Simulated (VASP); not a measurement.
# CsPbBr3: phonons from a supercell, part 6 of 6

Aim: the phonon dispersion and thermal properties of CsPbBr3. The start is a cell from a database of measured crystal structures.

VASP 6.6.1; LDA; plane waves and PAW (Pb, Cs_sv, Br).

So far, highest frequency (cm⁻¹): step 6 (force constants in the supercell) 184. The relaxed cell has a = 5.761 Å (conventional setting).

**8. Modes at the zone centre, bad settings**

The input, INCAR:

```
SYSTEM = CsPbBr3
PREC = Accurate
ENCUT = 175
EDIFF = 1E-07
NELM = 120
ISMEAR = 0
SIGMA = 0.05
LREAL = Auto
ALGO = Fast
GGA = CA
NBANDS = 23
LWAVE = .FALSE.
LCHARG = .FALSE.
LASPH = .TRUE.
IBRION = 6
NSW = 1
NFREE = 2
POTIM = 0.015
ISIF = 0
ADDGRID = .TRUE.
```

The input, POSCAR:

```
CsPbBr3
1.0
    5.7606413540      0.0000000000      0.0000000000
    0.0000000000      5.7606413540      0.0000000000
    0.0000000000      0.0000000000      5.7606413540
Pb Cs Br
1 1 3
Direct
    0.5000000000      0.5000000000      0.5000000000
    0.0000000000      0.0000000000      0.0000000000
    0.5000000000      0.5000000000      0.0000000000
    0.5000000000      0.0000000000      0.5000000000
    0.0000000000      0.5000000000      0.5000000000
```

The input, KPOINTS:

```
Automatic mesh
0
Gamma
4 4 4
0 0 0
```

The projector-augmented-wave data sets are Pb, Cs_sv and Br (LDA family, release 64).

The run is started by

```bash
$ mpirun -np 4 vasp_std
```

Log:

```text
[banner, memory and clock lines left out]
running    4 mpi-ranks, on    1 nodes
 distrk:  each k-point on    4 cores,    1 groups
 distr:  one band on    1 cores,    4 groups

 POSCAR found type information on POSCAR PbCsBr
 POSCAR found :  3 types and       5 ions
 [... a notice as in an earlier step ...]

 LDA part: xc-table for (Slater(with rela. corr.)+CA(PZ))
 , standard interpolation
 [... a notice as in an earlier step ...]

 POSCAR, INCAR and KPOINTS ok, starting setup
 FFT: planning ... GRIDC
 FFT: planning ... GRID_SOFT
 FFT: planning ... GRID
 WAVECAR not read
 entering main loop
       N       E                     dE             d eps       ncg     rms          rms(c)
DAV:   1     0.133066233275E+03    0.13307E+03   -0.72495E+03   480   0.499E+02
DAV:   2    -0.790406432187E+01   -0.14097E+03   -0.13725E+03   664   0.145E+02
DAV:   3    -0.182230588025E+02   -0.10319E+02   -0.10299E+02   616   0.448E+01
DAV:   4    -0.183142123137E+02   -0.91154E-01   -0.91123E-01   560   0.513E+00
DAV:   5    -0.183154071550E+02   -0.11948E-02   -0.11944E-02   608   0.547E-01    0.136E+01
RMM:   6    -0.179061925366E+02    0.40921E+00   -0.53547E-01   480   0.234E+00    0.826E+00
RMM:   7    -0.178642835762E+02    0.41909E-01   -0.65600E-01   481   0.241E+00    0.185E+00
RMM:   8    -0.178449238111E+02    0.19360E-01   -0.12202E-01   480   0.129E+00    0.404E-01
RMM:   9    -0.178441542621E+02    0.76955E-03   -0.82474E-03   480   0.417E-01    0.357E-01
RMM:  10    -0.178442720541E+02   -0.11779E-03   -0.15654E-03   486   0.132E-01    0.174E-01
RMM:  11    -0.178440813698E+02    0.19068E-03   -0.93468E-04   480   0.115E-01    0.448E-02
RMM:  12    -0.178440907387E+02   -0.93688E-05   -0.76186E-05   480   0.398E-02    0.300E-02
RMM:  13    -0.178440788015E+02    0.11937E-04   -0.19139E-05   472   0.167E-02    0.156E-02
RMM:  14    -0.178440781893E+02    0.61222E-06   -0.46305E-06   486   0.742E-03    0.152E-02
RMM:  15    -0.178440785468E+02   -0.35756E-06   -0.54971E-07   375   0.282E-03    0.215E-02
RMM:  16    -0.178440781042E+02    0.44266E-06   -0.29855E-06   440   0.571E-03    0.293E-03
RMM:  17    -0.178440781402E+02   -0.35994E-07   -0.32146E-07   369   0.242E-03
   1 F= -.17844078E+02 E0= -.17844078E+02  d E =-.421389E-16
 Found     4 degrees of freedom:
 Finite differences POTIM= 0.01500 DOF=   4
 bond charge predicted
       N       E                     dE             d eps       ncg     rms          rms(c)
DAV:   1    -0.178436821699E+02    0.39593E-03   -0.29817E-02   944   0.644E-01    0.164E-01
RMM:   2    -0.178437756655E+02   -0.93496E-04   -0.11275E-03   845   0.107E-01    0.871E-02
RMM:   3    -0.178437832513E+02   -0.75858E-05   -0.10232E-04   841   0.344E-02    0.308E-02
RMM:   4    -0.178437841573E+02   -0.90596E-06   -0.13170E-05   799   0.126E-02    0.524E-03
RMM:   5    -0.178437841681E+02   -0.10765E-07   -0.25079E-06   724   0.529E-03    0.253E-03
RMM:   6    -0.178437841872E+02   -0.19109E-07   -0.47279E-07   623   0.246E-03
   2 F= -.17843784E+02 E0= -.17843784E+02  d E =-.406759E-16
[...]
3 F= -.17843784E+02 E0= -.17843784E+02  d E =-.388646E-16
[...]
4 F= -.17844075E+02 E0= -.17844075E+02  d E =-.420132E-16
[...]
5 F= -.17844075E+02 E0= -.17844075E+02  d E =-.420137E-16
[...]
6 F= -.17844086E+02 E0= -.17844086E+02  d E =-.410347E-16
[...]
7 F= -.17844086E+02 E0= -.17844086E+02  d E =-.395628E-16
[...]
8 F= -.17843695E+02 E0= -.17843695E+02  d E =-.364362E-16
 Finite differences progress:
  Degree of freedom:   4/  4
  Displacement:        1/  2
  Total:               7/  8
 bond charge predicted
       N       E                     dE             d eps       ncg     rms          rms(c)
DAV:   1    -0.178418158549E+02    0.18792E-02   -0.95406E-01   880   0.350E+00    0.612E-01
RMM:   2    -0.178436477304E+02   -0.18319E-02   -0.20763E-02   864   0.498E-01    0.171E-01
RMM:   3    -0.178436953983E+02   -0.47668E-04   -0.18117E-03   856   0.168E-01    0.108E-01
RMM:   4    -0.178436917024E+02    0.36958E-05   -0.39506E-04   847   0.723E-02    0.312E-02
RMM:   5    -0.178436937571E+02   -0.20547E-05   -0.55580E-05   806   0.291E-02    0.221E-02
RMM:   6    -0.178436949656E+02   -0.12085E-05   -0.12808E-05   797   0.111E-02    0.417E-03
RMM:   7    -0.178436949954E+02   -0.29806E-07   -0.16215E-06   689   0.465E-03    0.342E-03
RMM:   8    -0.178436950364E+02   -0.41020E-07   -0.40313E-07   566   0.227E-03
   9 F= -.17843695E+02 E0= -.17843695E+02  d E =-.364652E-16
 Finite differences progress:
  Degree of freedom:   4/  4
  Displacement:        2/  2
  Total:               8/  8
```

It took 43 s on 4 MPI ranks of AMD EPYC 7R43, shared host; peak memory 0.58 GiB.

From OUTCAR (step 8):

```text
   ENCUT  =  175.0 eV  12.86 Ry    3.59 a.u.   6.21  6.21  6.21*2*pi/ulx,y,z

   NELECT =      34.0000    total number of electrons

 E-fermi :   1.7897

 k-point     1 :       0.0000    0.0000    0.0000
  band No.  band energies     occupation
    ...
     13      -1.0691      2.00000
     14      -1.0689      2.00000
     15      -0.9184      2.00000
     16      -0.9184      2.00000
     17      -0.9182      2.00000
     18       3.8580      0.00000
     19       4.9384      0.00000
     20       4.9385      0.00000
     21       5.7746      0.00000
     22       5.7748      0.00000
    ...

 POSITION                                       TOTAL-FORCE (eV/Angst)
 -----------------------------------------------------------------------------------
      2.88032      2.88032      2.88032         0.000000      0.000000     -0.044603
      0.00000      0.00000      0.00000        -0.000000      0.000000     -0.001614
      2.88032      2.88032     -0.01500         0.000000      0.000000      0.051505
      2.88032      0.00000      2.88032        -0.000000      0.000000     -0.002644
      0.00000      2.88032      2.88032         0.000000      0.000000     -0.002644
 -----------------------------------------------------------------------------------
    total drift:                               -0.000002     -0.000000      0.000312

  FREE ENERGIE OF THE ION-ELECTRON SYSTEM (eV)
  ---------------------------------------------------
  free  energy   TOTEN  =       -17.8436950364 eV

  energy  without entropy=      -17.8436950364  energy(sigma->0) =      -17.84369504

   1 f  =    3.688631 THz    23.176354 2PiTHz  123.039495 cm-1    15.254946 meV
             X         Y         Z           dx          dy          dz
      2.880321  2.880321  2.880321     0.168208   -0.441811    0.000000
      0.000000  0.000000  0.000000     0.004166   -0.010944    0.000000
      2.880321  2.880321  0.000000     0.016048   -0.042152    0.000000
      2.880321  0.000000  2.880321     0.016048    0.821298    0.000000
      0.000000  2.880321  2.880321    -0.312688   -0.042152   -0.000000

   2 f  =    3.688631 THz    23.176354 2PiTHz  123.039495 cm-1    15.254946 meV
             X         Y         Z           dx          dy          dz
      2.880321  2.880321  2.880321     0.000000    0.000000    0.472748
      0.000000  0.000000  0.000000     0.000000   -0.000000    0.011710
      2.880321  2.880321  0.000000     0.000000    0.000000   -0.878808
      2.880321  0.000000  2.880321     0.000000   -0.000000    0.045103
      0.000000  2.880321  2.880321    -0.000000   -0.000000    0.045103

   3 f  =    3.688631 THz    23.176354 2PiTHz  123.039495 cm-1    15.254946 meV
             X         Y         Z           dx          dy          dz
      2.880321  2.880321  2.880321    -0.441811   -0.168208    0.000000
      0.000000  0.000000  0.000000    -0.010944   -0.004166   -0.000000
      2.880321  2.880321  0.000000    -0.042152   -0.016048   -0.000000
      2.880321  0.000000  2.880321    -0.042152    0.312688    0.000000
      0.000000  2.880321  2.880321     0.821298   -0.016048    0.000000

   4 f  =    0.692802 THz     4.353005 2PiTHz   23.109396 cm-1     2.865199 meV
             X         Y         Z           dx          dy          dz
      2.880321  2.880321  2.880321     0.045452    0.529762   -0.002780
      0.000000  0.000000  0.000000    -0.060594   -0.706246    0.003706
      2.880321  2.880321  0.000000    -0.023660   -0.275767   -0.001297
      2.880321  0.000000  2.880321    -0.023660    0.247264    0.001447
      0.000000  2.880321  2.880321     0.021215   -0.275767    0.001447

   5 f  =    0.692802 THz     4.353005 2PiTHz   23.109396 cm-1     2.865199 meV
             X         Y         Z           dx          dy          dz
      2.880321  2.880321  2.880321     0.053219   -0.001790    0.529042
      0.000000  0.000000  0.000000    -0.070948    0.002386   -0.705287
[...]
2.880321  0.000000  2.880321     0.274376    0.021238   -0.027681
      0.000000  2.880321  2.880321    -0.246017   -0.023686   -0.027681

   7 f/i=    0.056617 THz     0.355738 2PiTHz    1.888555 cm-1     0.234151 meV
             X         Y         Z           dx          dy          dz
      2.880321  2.880321  2.880321     0.290932   -0.581676   -0.002424
      0.000000  0.000000  0.000000     0.139707   -0.279324   -0.001164
      2.880321  2.880321  0.000000     0.179825   -0.359534   -0.001473
      2.880321  0.000000  2.880321     0.179825   -0.353535   -0.001498
      0.000000  2.880321  2.880321     0.176825   -0.359534   -0.001498

   8 f/i=    0.056617 THz     0.355738 2PiTHz    1.888555 cm-1     0.234151 meV
             X         Y         Z           dx          dy          dz
      2.880321  2.880321  2.880321    -0.579220   -0.289948    0.058561
      0.000000  0.000000  0.000000    -0.278145   -0.139234    0.028122
      2.880321  2.880321  0.000000    -0.358015   -0.179216    0.035593
      2.880321  0.000000  2.880321    -0.358015   -0.176227    0.036197
      0.000000  2.880321  2.880321    -0.352042   -0.179216    0.036197

   9 f/i=    0.056617 THz     0.355738 2PiTHz    1.888555 cm-1     0.234151 meV
             X         Y         Z           dx          dy          dz
      2.880321  2.880321  2.880321    -0.053456   -0.024037   -0.647734
      0.000000  0.000000  0.000000    -0.025670   -0.011543   -0.311045
      2.880321  2.880321  0.000000    -0.033041   -0.014858   -0.393684
      2.880321  0.000000  2.880321    -0.033041   -0.014610   -0.400364
      0.000000  2.880321  2.880321    -0.032490   -0.014858   -0.400364

  10 f/i=    0.423940 THz     2.663694 2PiTHz   14.141119 cm-1     1.753275 meV
             X         Y         Z           dx          dy          dz
      2.880321  2.880321  2.880321    -0.000000   -0.000000    0.000000
      0.000000  0.000000  0.000000     0.000000   -0.000000    0.000000
      2.880321  2.880321  0.000000    -0.376996    0.598226    0.000000
      2.880321  0.000000  2.880321     0.376996   -0.000000   -0.000512
      0.000000  2.880321  2.880321    -0.000000   -0.598226    0.000512

  11 f/i=    0.423940 THz     2.663694 2PiTHz   14.141119 cm-1     1.753275 meV
             X         Y         Z           dx          dy          dz
      2.880321  2.880321  2.880321     0.000000    0.000000    0.000000
      0.000000  0.000000  0.000000     0.000000   -0.000000    0.000000
      2.880321  2.880321  0.000000    -0.000157    0.000506    0.000000
      2.880321  0.000000  2.880321     0.000157    0.000000    0.707107
      0.000000  2.880321  2.880321     0.000000   -0.000506   -0.707107

  12 f/i=    0.423940 THz     2.663694 2PiTHz   14.141119 cm-1     1.753275 meV
             X         Y         Z           dx          dy          dz
      2.880321  2.880321  2.880321    -0.000000   -0.000000    0.000000
      0.000000  0.000000  0.000000    -0.000000   -0.000000    0.000000
      2.880321  2.880321  0.000000     0.598226    0.376996    0.000000
      2.880321  0.000000  2.880321    -0.598226    0.000000   -0.000137
      0.000000  2.880321  2.880321    -0.000000   -0.376996    0.000137

  13 f/i=    0.639489 THz     4.018031 2PiTHz   21.331073 cm-1     2.644715 meV
             X         Y         Z           dx          dy          dz
      2.880321  2.880321  2.880321     0.013340    0.027880   -0.264269
      0.000000  0.000000  0.000000     0.031703    0.066260   -0.628058
      2.880321  2.880321  0.000000    -0.025553   -0.053405   -0.098569
      2.880321  0.000000  2.880321    -0.025553    0.010399    0.506209
      0.000000  2.880321  2.880321     0.004976   -0.053405    0.506209

  14 f/i=    0.639489 THz     4.018031 2PiTHz   21.331073 cm-1     2.644715 meV
             X         Y         Z           dx          dy          dz
      2.880321  2.880321  2.880321     0.111875    0.239420    0.030906
      0.000000  0.000000  0.000000     0.265882    0.569003    0.073451
      2.880321  2.880321  0.000000    -0.214298   -0.458611    0.011528
      2.880321  0.000000  2.880321    -0.214298    0.089301   -0.059201
      0.000000  2.880321  2.880321     0.041728   -0.458611   -0.059201

  15 f/i=    0.639489 THz     4.018031 2PiTHz   21.331073 cm-1     2.644715 meV
             X         Y         Z           dx          dy          dz
      2.880321  2.880321  2.880321     0.241038   -0.112668    0.000281
      0.000000  0.000000  0.000000     0.572847   -0.267764    0.000667
      2.880321  2.880321  0.000000    -0.461710    0.215816    0.000105
      2.880321  0.000000  2.880321    -0.461710   -0.042024   -0.000538
      0.000000  2.880321  2.880321     0.089904    0.215816   -0.000538

[... 7 parts as in an earlier step ...]

[... 10 further parts left out ...]
```

CONTCAR:

```
CsPbBr3
   1.00000000000000
     5.7606413539999997    0.0000000000000000    0.0000000000000000
     0.0000000000000000    5.7606413539999997    0.0000000000000000
     0.0000000000000000    0.0000000000000000    5.7606413539999997
  Pb              Cs              Br
     1     1     3
Direct
     0.5000000000000000    0.5000000000000000    0.5000000000000000
     0.0000000000000000    0.0000000000000000    0.0000000000000000
     0.4999999999999999    0.4999999999999999   -0.0026038767349376
     0.5000000000000000    0.0000000000000000    0.5000000000000000
     0.0000000000000000    0.5000000000000000    0.5000000000000000
```

The fault in the input: cutoff far too low. The run ended without an error.

**9. Outcome**

```json
{
 "highest frequency": "184 cm⁻¹",
 "lowest frequency": "-42.5 cm⁻¹"
}
```

**Reading.** The spectrum reaches 184 cm⁻¹, and its lowest point lies at -43 cm⁻¹. Imaginary modes (printed as negative) make the structure unstable in the harmonic picture at these settings. Where their wave vectors fit the supercell they are computed directly; elsewhere they may come from the interpolation. Frequencies between the wave vectors that fit the supercell are interpolated.

[Lines on the potential files, build, host, timing and source positions are cut from VASP's logs without a mark.]

[Logs are printed without paths, hosts, clocks, repeated set-up lines and the standing remarks that a program may print on its own settings, such as how far it seeks lower states.]

[Hosts, paths, dates, database ids (printed as entryN), source tags and the programs' standing remarks are cut or masked in the printed files.]

[Runs that stopped without an error message from VASP are left out.]
